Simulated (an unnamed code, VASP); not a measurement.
## Cross-check of Sb between VASP and the unnamed code

Aim: how closely do two programs agree when they are given the same cell, functional and k mesh?

Program: the unnamed code. Level of theory: plane waves, with VASP 6.6.1 beside it; single point at PBEsol. Results are calculated unless marked as measured.

## 1. The starting structure

The structure is trigonal, space group R-3m (No. 166). The conventional cell has a = 4.301 Å, b = 4.301 Å, c = 11.222 Å, α = 90.00°, β = 90.00°, γ = 120.00°. Nearest to Sb lie 3 Sb at 2.90 Å.

## 2. The unnamed code: single point, PBEsol

The unnamed code runs on its default PAW (the set named soft_2) files.

A single point gives forces, pressure and levels at one fixed geometry, so differences don't come from the geometry; what else differs is listed under the comparison.

The input, input.yaml:

```yaml
crystal:
  lattice:
    - [2.15035, 1.2415051514, 3.7406666667]
    - [-2.15035, 1.2415051514, 3.7406666667]
    - [0.0, -2.4830103027, 3.7406666667]
  atoms:
    - { symbol: Sb, position: [0.76638, 0.76638, 0.76638] }
    - { symbol: Sb, position: [0.23362, 0.23362, 0.23362] }
hamiltonian:
  xc: pbesol
  pseudopotentials: { kind: paw }
kpoints:
  mp_grid: { grid: [6, 6, 6] }
scf:
  occupations: { method: gaussian, width: 0.05 }
  n_extra_bands: 4
output:
  forces: true
  stress: true
  eigenvalues: true
```

Started as:

```bash
$ dft run input.yaml --threads 2 --pin off --max-ram 4608MiB --backend cpu --events-out ev --progress --plain --runs-dir out
```

Numbers of over 12 decimals in the logs are rounded to 6 here.

Log:

```text
scf.n_extra_bands = 4 over 15 filled bands (N_el = 30.0): the run solves 19 bands
Engine: dft, aarch64-unknown-linux-gnu
Pseudopotentials: kind: paw
Pseudopotential: Sb, paw, valence charge 15, recommended cutoff 420 eV (normal), Sb.paw
Functional definition: PBEsol
  exchange = pbesol_x
  correlation = pbesol_c
Crystal: 2 atoms, lattice volume = 59.918 Å³
Basis set: ecut = 420 eV, 1171 PW (Γ), exchange–correlation on 64×64×64 points (8 copies of the dense FFT grid, shifted against one another)
Bands: 19, of which v1, the nominal top of the filled ones, is band 15 counted from 1 (14 counted from 0)
Symmetry: 12 space group operations
Space group: R-3m (ITA 166), of the structure as read, at distance tolerance 3.9e-5 Å
k-points: 32 of 216
Non-local potential: Sb, projectors of the file, l = 0: 2, l = 1: 2, l = 2: 2, l = 3: 2
PAW form: soft (Blöchl's): semilocal exchange-correlation on the pseudo side does not see the compensation charge
PAW frozen core: Sb, regenerated for the run's functional, and the local potential with it (the file was generated under x = pbe(κ = 0.804, μ = 0.219515), c = pbe(β = 0.066725))
PAW one-centre angular grid: Sb, 590 points (default); XC on 64 Gauss nodes
Initial density: superposition of atomic densities (neutral atoms: chi_scale 0, normalization atom), corrected by the library's trained network
Initial wavefunctions: pseudopotential atomic-orbital guess
Functional: x = pbesol(κ = 0.804, μ = 0.123457), c = pbesol(β = 0.046)
SCF iter   1: F=—  HF=-12816.186505 eV  |F-HF|=—  |Δ(HF+E_count)|=         —  Δρ=2.49e-3  dr2=2.16e-3  ethr=1.77e-3  ⟨swp⟩=6.2  Hψ=3199  notcnv=0
preconditioner: auto → none  [insulator: Δε(μ)=0.294 eV  Ē_g=8.709 eV  σ=0.050 eV  W_gap=0.55  n_scr=14 (ndim 8)  ℏωp=15.2 eV  f_vac=0.001  D(μ)=0.75/eV (n_scr^D=0)  ε∞_Penn≈4.0]
SCF iter   2: F=—  HF=-12816.184140 eV  |F-HF|=—  |Δ(HF+E_count)|=   2.37e-3  Δρ=1.36e-3  dr2=5.60e-4  ethr=7.22e-6  ⟨swp⟩=2.9  Hψ=1390  notcnv=0
SCF iter   3: F=—  HF=-12816.184170 eV  |F-HF|=—  |Δ(HF+E_count)|=   3.03e-5  Δρ=6.44e-4  dr2=2.81e-4  ethr=1.87e-6  ⟨swp⟩=2.0  Hψ=1091  notcnv=0
SCF iter   4: F=—  HF=-12816.184041 eV  |F-HF|=—  |Δ(HF+E_count)|=   1.29e-4  Δρ=1.73e-4  dr2=1.53e-5  ethr=9.36e-7  ⟨swp⟩=2.0  Hψ=1086  notcnv=0
SCF iter   5: F=—  HF=-12816.184039 eV  |F-HF|=—  |Δ(HF+E_count)|=   2.02e-6  Δρ=1.66e-4  dr2=9.58e-6  ethr=5.09e-8  ⟨swp⟩=2.0  Hψ=1091  notcnv=0
SCF iter   6: F=—  HF=-12816.184033 eV  |F-HF|=—  |Δ(HF+E_count)|=   5.38e-6  Δρ=6.24e-5  dr2=1.42e-6  ethr=3.19e-8  ⟨swp⟩=2.0  Hψ=928  notcnv=0
SCF iter   7: F=-12816.184032 eV  HF=-12816.184032 eV  |F-HF|=2.81e-8  |Δ(HF+E_count)|=   8.31e-7  Δρ=1.05e-5  dr2=2.82e-8  ethr=3.33e-10  ⟨swp⟩=3.6  Hψ=2808  notcnv=0
SCF 1 converged in 7 iterations: F = -12816.184032 eV  dr2 = 2.82e-8
  greatest PAW one-centre occupation: 0.996 electrons in one spin orbital (limit 2), on the Sb atom at site 1 (counted from 0), in its partial waves of l = 2
SCF converged after 7 iterations
Free energy (F): -12816.184032 eV
Harris-Foulkes:  -12816.184032 eV  (|F-HF|=2.81e-8)
Internal energy: -12816.183114 eV  (E = F + TS)
E sigma→0 (E₀):  -12816.183573 eV
Entropy (-TS):   -0.000919 eV (-0.459 meV/atom)
Fermi energy:    10.114550 eV
--- Per-component energies (eV) ---
  E_band       = -338.251780
  E_kinetic    = 415.114836
  E_local      = -3184.780404  (includes V_loc(G=0)·N_el)
  E_nonlocal   = 728.110973
  E_hartree    = 1442.261141
  E_xc         = -275.211842
  E_vxc        = -193.539638  (∫ρ·V_xc dr)
  E_paw        = -8999.062310  (= ΣΔE_a)
  E_vpaw       = -987.689953  (= ΣTr[D̂ρ^β])
  E_aug_tail   = -0.000004  (compensation charges beyond the density's cutoff)
  E_ewald      = -2943.279220
  E_core_change = 0.663714  (= ΣΔE_core)
  E_smearing   = -0.000919  (= −TS)
  E_closure    = 0.000000  (closes the sum)
  Σ components = -12816.184032   (vs F -12816.184032, Δ=0.00e0)
--- Forces (eV/Å), atoms counted from 1 ---
  atom   1  Sb     0.00000000    -0.00000000    -0.03913134
  atom   2  Sb     0.00000000     0.00000000     0.03913134
  max |Σ_I F_I| component: 1.85e-17 eV/Å
--- Stress (GPa, compression-positive) ---
        0.629180       0.000000      -0.000000
        0.000000       0.629180      -0.000000
       -0.000000      -0.000000       0.324719
  P = ⅓ Tr σ = 0.5277 GPa (5.277 kbar)
--- Band table (eV; the first three rows and the last of 32) ---
  k-point 0: bands = [... 11 lower, 5.2546, 7.9906, 8.2515, 8.2515, 12.1592, 12.7733, 12.7733, 15.1520]
  k-point 1: bands = [... 11 lower, 4.0595, 8.0319, 8.1892, 8.6894, 11.8524, 12.0473, 12.0902, 14.5617]
  k-point 2: bands = [... 11 lower, 1.9896, 8.1114, 8.1244, 9.2171, 10.7294, 10.8073, 10.9897, 15.6964]
  k-point 31: bands = [... 11 lower, 1.0000, 8.7434, 8.7434, 9.5642, 10.1560, 10.1560, 11.1290, 17.0582]
```

The job ended after 1.4 s (2 threads of Arm Neoverse V2, shared host; peak memory 0.32 GiB).

In the SCF lines HF is the Harris–Foulkes energy and dr2 the Hartree energy of the density residual, in eV; the loop may stop once dr2 is under the threshold and the program's other checks hold. Hψ counts applications of the Hamiltonian.

The run ends at a pressure of 0.53 GPa, with forces up to 0.039 eV/Å.

## 3. VASP: single point, PBEsol

The same cell, functional, mesh and smearing now go to VASP, with its own data sets and cutoff.

Lines of VASP's logs that name or quote its potential files are left out.

The input, INCAR:

```
SYSTEM = Sb
PREC = Accurate
ENCUT = 400
EDIFF = 1E-05
NELM = 100
ISMEAR = 0
SIGMA = 0.05
LREAL = .FALSE.
ALGO = Normal
GGA = PS
NBANDS = 11
LORBIT = 11
LWAVE = .FALSE.
LCHARG = .FALSE.
KPAR = 2
```

The input, POSCAR:

```
Sb
1.0
    2.1503500000      1.2415051514      3.7406666667
   -2.1503500000      1.2415051514      3.7406666667
    0.0000000000     -2.4830103027      3.7406666667
Sb
2
Direct
    0.7663800000      0.7663800000      0.7663800000
    0.2336200000      0.2336200000      0.2336200000
```

The input, KPOINTS:

```
Automatic mesh
0
Gamma
6 6 6
0 0 0
```

PAW data sets: Sb (PBE family, release 64).

Started as:

```bash
$ mpirun -np 2 vasp_std
```

Log:

```text
[banner, memory and clock lines left out]
running    2 mpi-ranks, on    1 nodes
 distrk:  each k-point on    1 cores,    2 groups
 distr:  one band on    1 cores,    1 groups

 POSCAR found type information on POSCAR Sb
 POSCAR found :  1 types and       2 ions
|                                                                             |
|               ----> ADVICE to this user running VASP <----                  |
|                                                                             |
|     You enforced a specific xc type in the INCAR file but a different       |
|     [... a line on the potential file left out ...]
|     I HOPE YOU KNOW WHAT YOU ARE DOING!                                     |
|                                                                             |

 LDA part: xc-table for (Slater+PW92), standard interpolation
 POSCAR, INCAR and KPOINTS ok, starting setup
 FFT: planning ... GRIDC
 FFT: planning ... GRID_SOFT
 FFT: planning ... GRID
 WAVECAR not read
 entering main loop
       N       E                     dE             d eps       ncg     rms          rms(c)
DAV:   1     0.310328467192E+02    0.31033E+02   -0.31378E+03   704   0.582E+02
DAV:   2    -0.744392152491E+01   -0.38477E+02   -0.37281E+02   929   0.103E+02
DAV:   3    -0.913080765063E+01   -0.16869E+01   -0.16783E+01   849   0.247E+01
DAV:   4    -0.914500646817E+01   -0.14199E-01   -0.14172E-01   788   0.279E+00
DAV:   5    -0.914517832966E+01   -0.17186E-03   -0.17186E-03   825   0.330E-01    0.294E+00
DAV:   6    -0.913423036648E+01    0.10948E-01   -0.24556E-03   785   0.298E-01    0.177E+00
DAV:   7    -0.912774995183E+01    0.64804E-02   -0.59622E-03   773   0.459E-01    0.519E-02
DAV:   8    -0.912779299965E+01   -0.43048E-04   -0.14151E-04   791   0.850E-02    0.125E-02
DAV:   9    -0.912779831198E+01   -0.53123E-05   -0.68451E-06   592   0.181E-02
   1 F= -.91277983E+01 E0= -.91273414E+01  d E =-.913734E-03
```

Hardware: 2 MPI ranks of Intel Xeon Platinum 8375C at 2.90GHz (Ice Lake), shared host.

Parts of OUTCAR (step 3):

```text
ion  position               nearest neighbor table
   1  0.766  0.766  0.766-   2 2.90   2 2.90   2 2.90   2 3.34   2 3.34   2 3.34
   2  0.234  0.234  0.234-   1 2.90   1 2.90   1 2.90   1 3.34   1 3.34   1 3.34

  LATTYP: Found a trigonal (rhomboedric) cell.
 ALAT       =     4.4897580419
 COS(alpha) =     0.5412221644

 Subroutine GETGRP returns: Found 12 space group operations
 (whereof 12 operations were pure point group operations)

The static configuration has the point symmetry D_3d.

 Found     32 irreducible k-points:

   k-points           NKPTS =     32   k-points in BZ     NKDIM =     32   number of bands    NBANDS=     11

   dimension x,y,z NGX =    30 NGY =   30 NGZ =   30
   dimension x,y,z NGXF=    60 NGYF=   60 NGZF=   60

   ENCUT  =  400.0 eV  29.40 Ry    5.42 a.u.   7.32  7.32  7.32*2*pi/ulx,y,z

   NELECT =      10.0000    total number of electrons

 k-points in reciprocal lattice and weights: Automatic mesh
   0.00000000  0.00000000  0.00000000       0.005
   0.16666667  0.00000000  0.00000000       0.028
   0.33333333  0.00000000  0.00000000       0.028
   0.50000000  0.00000000  0.00000000       0.014
   0.16666667  0.16666667  0.00000000       0.028
   0.33333333  0.16666667  0.00000000       0.056
   0.50000000  0.16666667 -0.00000000       0.056
  -0.33333333  0.16666667 -0.00000000       0.056
  -0.16666667  0.16666667  0.00000000       0.028
[...]
-0.33333333  0.50000000  0.33333333       0.028
   0.50000000  0.50000000  0.50000000       0.005

 average (electrostatic) potential at core
       1 -85.5864       2 -85.5864

 E-fermi :   7.2975

 k-point     1 :       0.0000    0.0000    0.0000
  band No.  band energies     occupation
      1      -5.5590      2.00000
      2       2.4719      2.00000
      3       5.1727      2.00000
      4       5.4272      2.00000
      5       5.4272      2.00000
      6       9.3167      0.00000
      7       9.9502      0.00000
      8       9.9502      0.00000
      9      12.2781      0.00000
     10      12.2781      0.00000
    ...

 k-point     2 :       0.1667    0.0000    0.0000
  band No.  band energies     occupation
      1      -5.2502      2.00000
      2       1.2606      2.00000
      3       5.2117      2.00000
      4       5.3629      2.00000
      5       5.8784      2.00000
      6       9.0234      0.00000
      7       9.2305      0.00000
      8       9.2737      0.00000
      9      11.7041      0.00000
     10      12.2456      0.00000
    ...

 k-point     3 :       0.3333    0.0000    0.0000
  band No.  band energies     occupation
      1      -4.3424      2.00000
      2      -0.8225      2.00000
      3       5.2914      2.00000
      4       5.2939      2.00000
      5       6.4082      2.00000
      6       7.9094      0.00000
      7       7.9938      0.00000
      8       8.1782      0.00000
      9      12.8400      0.00000
     10      13.6484      0.00000
    ...

  Total        0.3173477      0.3173477      0.1760584      0.0000000      0.0000000      0.0000000
  in kB        8.4857066      8.4857066      4.7077069      0.0000000      0.0000000      0.0000000
  external PRESSURE =       7.2263734 kB  Pullay stress =       0.0000000 kB

  energy-cutoff  :      400.00
  volume of cell :       59.92
      direct lattice vectors                 reciprocal lattice vectors
     2.150350000  1.241505151  3.740666667     0.232520287  0.134245651  0.089110675
    -2.150350000  1.241505151  3.740666667    -0.232520287  0.134245651  0.089110675
     0.000000000 -2.483010303  3.740666667     0.000000000 -0.268491301  0.089110675

 POSITION                                       TOTAL-FORCE (eV/Angst)
 -----------------------------------------------------------------------------------
      0.00000      0.00000      8.60032         0.000000     -0.000000     -0.094940
      0.00000      0.00000      2.62168         0.000000      0.000000      0.094940
 -----------------------------------------------------------------------------------
    total drift:                               -0.000000     -0.000000     -0.000000

  FREE ENERGIE OF THE ION-ELECTRON SYSTEM (eV)
  ---------------------------------------------------
  free  energy   TOTEN  =        -9.1277983120 eV

  energy  without entropy=       -9.1268845784  energy(sigma->0) =       -9.12734145

 total charge
# of ion       s       p       d       tot
------------------------------------------
    1        1.217   1.149   0.036   2.403
    2        1.217   1.149   0.036   2.403
--------------------------------------------------
tot          2.434   2.299   0.072   4.805

[... 3 further parts left out ...]
```

The run ends at a pressure of 0.72 GPa, with forces up to 0.095 eV/Å.

## 4. Side by side

Known differences besides the PAW data sets themselves: the data sets hold 30 valence electrons in the unnamed code (default PAW (the set named soft_2) files) and 10 in VASP; the cutoff is 420 eV in the unnamed code and 400 eV in VASP; the unnamed code makes its cores anew for this functional, VASP keeps those of its PBE data sets; VASP leaves aspherical gradient terms in its spheres out (LASPH is not set), the unnamed code keeps them. Total energies have different zeros and are not compared.

The two programs side by side:

```csv
quantity,unnamed code,VASP,difference
pressure (GPa),0.53,0.72,-0.19
```

Forces (eV/Å; atoms numbered as in POSCAR):

```
atom       unnamed x, y, z          VASP x, y, z
 Sb1  0.000, 0.000, -0.039  0.000, 0.000, -0.095
 Sb2   0.000, 0.000, 0.039   0.000, 0.000, 0.095
```

The forces differ by 32 meV/Å r.m.s., which is 58.8 % of the r.m.s. force of 0.05 eV/Å (both taken over all components).

## 5. Further runs

The difference is large enough to ask for its cause, so further runs change the set-up of one program at a time, as the table lists.

```csv
run,r.m.s. force difference (meV/Å)
as above,32
"cores kept as stored, as VASP does, whose cores stay as stored",32
The unnamed code's all-electron LAPW method,32
The unnamed code's larger PAW set (cutoff 430 eV),32
norm-conserving potentials (cutoff 1088 eV),28
```

Wall times of the further runs, in the table's order: the unnamed code 1.3 s, the unnamed code 6.2 s, the unnamed code 1.7 s and the unnamed code 4.7 s, on 2 threads of Arm Neoverse V2, shared host.

[end of part 1 of 2]

[Lines on the potential files, build, host, timing and source positions are cut from VASP's logs without a mark.]

[Logs are printed without paths, hosts, clocks, repeated set-up lines and the standing remarks that a program may print on its own settings, such as how far it seeks lower states.]

[Hosts, paths, dates, database ids (printed as entryN), source tags and the programs' standing remarks are cut or masked in the printed files.]
